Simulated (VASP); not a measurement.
# TiRh (P4/mmm) in VASP: a series of runs, part 2 of 2

VASP 6.6.1.

## (5) Single point, PBEsol (volume scaled by 1.02)

File INCAR:

```
SYSTEM = TiRh
PREC     = Accurate       ! precision mode
ENCUT    = 520            ! plane-wave cutoff, eV
EDIFF    = 1E-6           ! SCF threshold, eV
ISMEAR   = -1             ! smearing method
SIGMA    = 0.05           ! smearing width, eV
LREAL    = .False.        ! projectors in reciprocal space
LASPH    = .True.         ! aspherical terms in the spheres
NELM     = 80             ! most SCF steps
ALGO     = Normal         ! electronic algorithm
ISIF     = 2              ! what is computed and relaxed
LWAVE    = .False.        ! write WAVECAR
LCHARG   = .False.        ! write CHGCAR
GGA      = PS             ! functional
NBANDS   = 20             ! bands
```

File KPOINTS:

```
regular mesh
0
Gamma
  11 11 10
  0 0 0
```

File POSCAR:

```
TiRh
1.0
    3.0077886562      0.0000000000      0.0000000000
    0.0000000000      3.0077886562      0.0000000000
    0.0000000000      0.0000000000      3.3721860770
Ti Rh
1 1
Direct
    0.5000000000      0.5000000000      0.5000000000
    0.0000000000      0.0000000000      0.0000000000
```

Potentials or basis: VASP PAW PBE potentials, release 64 (Ti_sv, Rh_pv).

Started as:

```sh
$ cat potpaw_PBE.64/Ti_sv/POTCAR potpaw_PBE.64/Rh_pv/POTCAR > POTCAR
$ mpirun -np 1 vasp_std > vasp.out
```

OUTCAR:

```text
SYSTEM = TiRh
   PREC = Accurate
   ENCUT = 520
   EDIFF = 1E-6
   ISMEAR = -1
   LREAL = .False.
   LASPH = .True.
   NELM = 80
   ISIF = 2
   GGA = PS

 ion  position               nearest neighbor table
   1  0.500  0.500  0.500-   2 2.71   2 2.71   2 2.71   2 2.71   2 2.71   2 2.71   2 2.71   2 2.71

   2  0.000  0.000  0.000-   1 2.71   1 2.71   1 2.71   1 2.71   1 2.71   1 2.71   1 2.71   1 2.71

  LATTYP: Found a simple tetragonal cell.
 ALAT       =     3.0077886562
 C/A-ratio  =     1.1211512717

  Lattice vectors:

[... 191 lines left out ...]
      4     -36.3374      2.00000
      5     -23.2907      2.00000
      6     -23.1932      2.00000
[... 541 lines left out ...]
     19      17.4990      0.00000
     20      18.3393      0.00000

 [... further k-points ...]
[... 5 lines left out ...]
  --------------------------------------------------------------------------------------
  -------------------------------------------------------------------------------------
  Total       -2.1029867     -2.1029867     -1.6241220      0.0000000      0.0000000      0.0000000
  in kB     -110.4437005   -110.4437005    -85.2949015      0.0000000      0.0000000      0.0000000
  external PRESSURE =    -102.0607675 kB  Pullay stress =       0.0000000 kB

 VOLUME and BASIS-vectors are now :
 -----------------------------------------------------------------------------
  energy-cutoff  :      520.00
  volume of cell :       30.51
      direct lattice vectors                 reciprocal lattice vectors
     3.007788656  0.000000000  0.000000000     0.332470168  0.000000000  0.000000000
     0.000000000  3.007788656  0.000000000     0.000000000  0.332470168  0.000000000
     0.000000000  0.000000000  3.372186077     0.000000000  0.000000000  0.296543541

 POSITION                                       TOTAL-FORCE (eV/Angst)
 -----------------------------------------------------------------------------------
      1.50389      1.50389      1.68609         0.000000      0.000000      0.000000
      0.00000      0.00000      0.00000         0.000000      0.000000      0.000000
 -----------------------------------------------------------------------------------
    total drift:                                0.000000      0.000000     -0.000000

  FREE ENERGIE OF THE ION-ELECTRON SYSTEM (eV)
  ---------------------------------------------------
  free  energy   TOTEN  =       -17.9214206790 eV

  energy  without entropy=      -17.9020987611  energy(sigma->0) =      -17.91175972
```

OSZICAR:

```text
N       E                     dE             d eps       ncg     rms          rms(c)
DAV:   1     0.297118679831E+03    0.29712E+03   -0.14943E+04  5048   0.159E+03
DAV:   2    -0.142730901070E+01   -0.29855E+03   -0.29026E+03  5252   0.473E+02
DAV:   3    -0.196990187735E+02   -0.18272E+02   -0.17990E+02  8364   0.108E+02
DAV:   4    -0.203717120521E+02   -0.67269E+00   -0.67019E+00  6100   0.158E+01
DAV:   5    -0.203911490746E+02   -0.19437E-01   -0.19436E-01  6380   0.227E+00    0.123E+01
DAV:   6    -0.190500011986E+02    0.13411E+01   -0.13086E+01  5224   0.317E+01    0.111E+01
DAV:   7    -0.182476405412E+02    0.80236E+00   -0.13336E+01  5600   0.239E+01    0.427E+00
DAV:   8    -0.179191444736E+02    0.32850E+00   -0.11153E+00  5804   0.854E+00    0.124E+00
DAV:   9    -0.179257466362E+02   -0.66022E-02   -0.80512E-02  6248   0.192E+00    0.815E-01
DAV:  10    -0.179213552091E+02    0.43914E-02   -0.30245E-02  5704   0.146E+00    0.139E-01
DAV:  11    -0.179216994245E+02   -0.34422E-03   -0.94957E-04  5908   0.292E-01    0.133E-01
DAV:  12    -0.179214212618E+02    0.27816E-03   -0.94386E-04  5816   0.198E-01    0.267E-02
DAV:  13    -0.179214213138E+02   -0.52032E-07   -0.17547E-05  5616   0.408E-02    0.959E-03
DAV:  14    -0.179214206790E+02    0.63483E-06   -0.67542E-07  3456   0.927E-03
   1 F= -.17921421E+02 E0= -.17911760E+02  d E =-.193219E-01
```

Run time: 22 s. Hardware: 1 thread of Intel Xeon 6975P-C (Granite Rapids), shared host; peak memory 0.2 GiB.

What came out:

| Item | Value |
| --- | --- |
| Free energy | -17.9214 eV |
| Pressure | -10.2 GPa |
| Band gap on the k mesh | none (metal or under the smearing width) |

Caveat: the PAW data sets were made with another functional, which shifts forces and pressure a little.

## (6) Single point, PBEsol (volume scaled by 1.04)

File INCAR:

```
SYSTEM = TiRh
PREC = Accurate
ENCUT = 520
EDIFF = 1E-6
ISMEAR = -1
SIGMA = 0.05
LREAL = .False.
LASPH = .True.
NELM = 60
ALGO = Normal
ISIF = 2
LWAVE = .False.
LCHARG = .False.
GGA = PS
NBANDS = 20
```

KPOINTS is that of step 5.

File POSCAR:

```
TiRh
1.0
    3.0273202986      0.0000000000      0.0000000000
    0.0000000000      3.0273202986      0.0000000000
    0.0000000000      0.0000000000      3.3940840028
Ti Rh
1 1
Direct
    0.5000000000      0.5000000000      0.5000000000
    0.0000000000      0.0000000000      0.0000000000
```

Potentials or basis: VASP PAW PBE potentials, release 64 (Ti_sv, Rh_pv).

Started as:

```sh
$ cat potpaw_PBE.64/Ti_sv/POTCAR potpaw_PBE.64/Rh_pv/POTCAR > POTCAR
$ mpirun -np 1 vasp_std > vasp.out
```

Wall time 23 s (1 thread of Intel Xeon 6975P-C (Granite Rapids), shared host); peak memory 0.2 GiB.

It converged, with:

- Free energy: -17.8782 eV
- Pressure: -13.2 GPa
- Band gap on the k mesh: none (metal or under the smearing width)

Stress tensor (GPa, compression positive):
```
-13.99   0.00   0.00
  0.00 -13.99   0.00
  0.00   0.00 -11.71
```

Levels at points of the mesh, in eV from the Fermi level:
```tsv
k point	band 10	band 11	band 12	band 13	band 14	band 15	band 16	band 17
(0.00, 0.00, 0.00)	-4.80	-2.31	-2.31	-1.67	0.31	1.15	2.38	2.48
(0.00, 0.00, 0.50)	-3.77	-2.15	-2.15	-1.29	-1.16	-0.47	0.73	0.73
```

Caveat: the PAW data sets were made with another functional, which shifts forces and pressure a little.

## (7) Overview

```csv
cell,gap on the mesh (eV),pressure (GPa)
volume scaled by 0.99,none,-5.0
as given,none,-6.8
volume scaled by 1.01,none,-8.6
volume scaled by 1.02,none,-10.2
volume scaled by 1.04,none,-13.2
```

Alike in all rows: task single point; level PBEsol; potentials or basis VASP PAW PBE potentials, release 64 (Ti_sv, Rh_pv); no spin polarisation; k mesh 11 × 11 × 10; cutoff (eV) 520; smearing fermi-dirac 0.05 eV.

Caveats: the PAW data sets were made with another functional, which shifts forces and pressure a little.

Absolute energies hang on the potentials; compare differences alone.
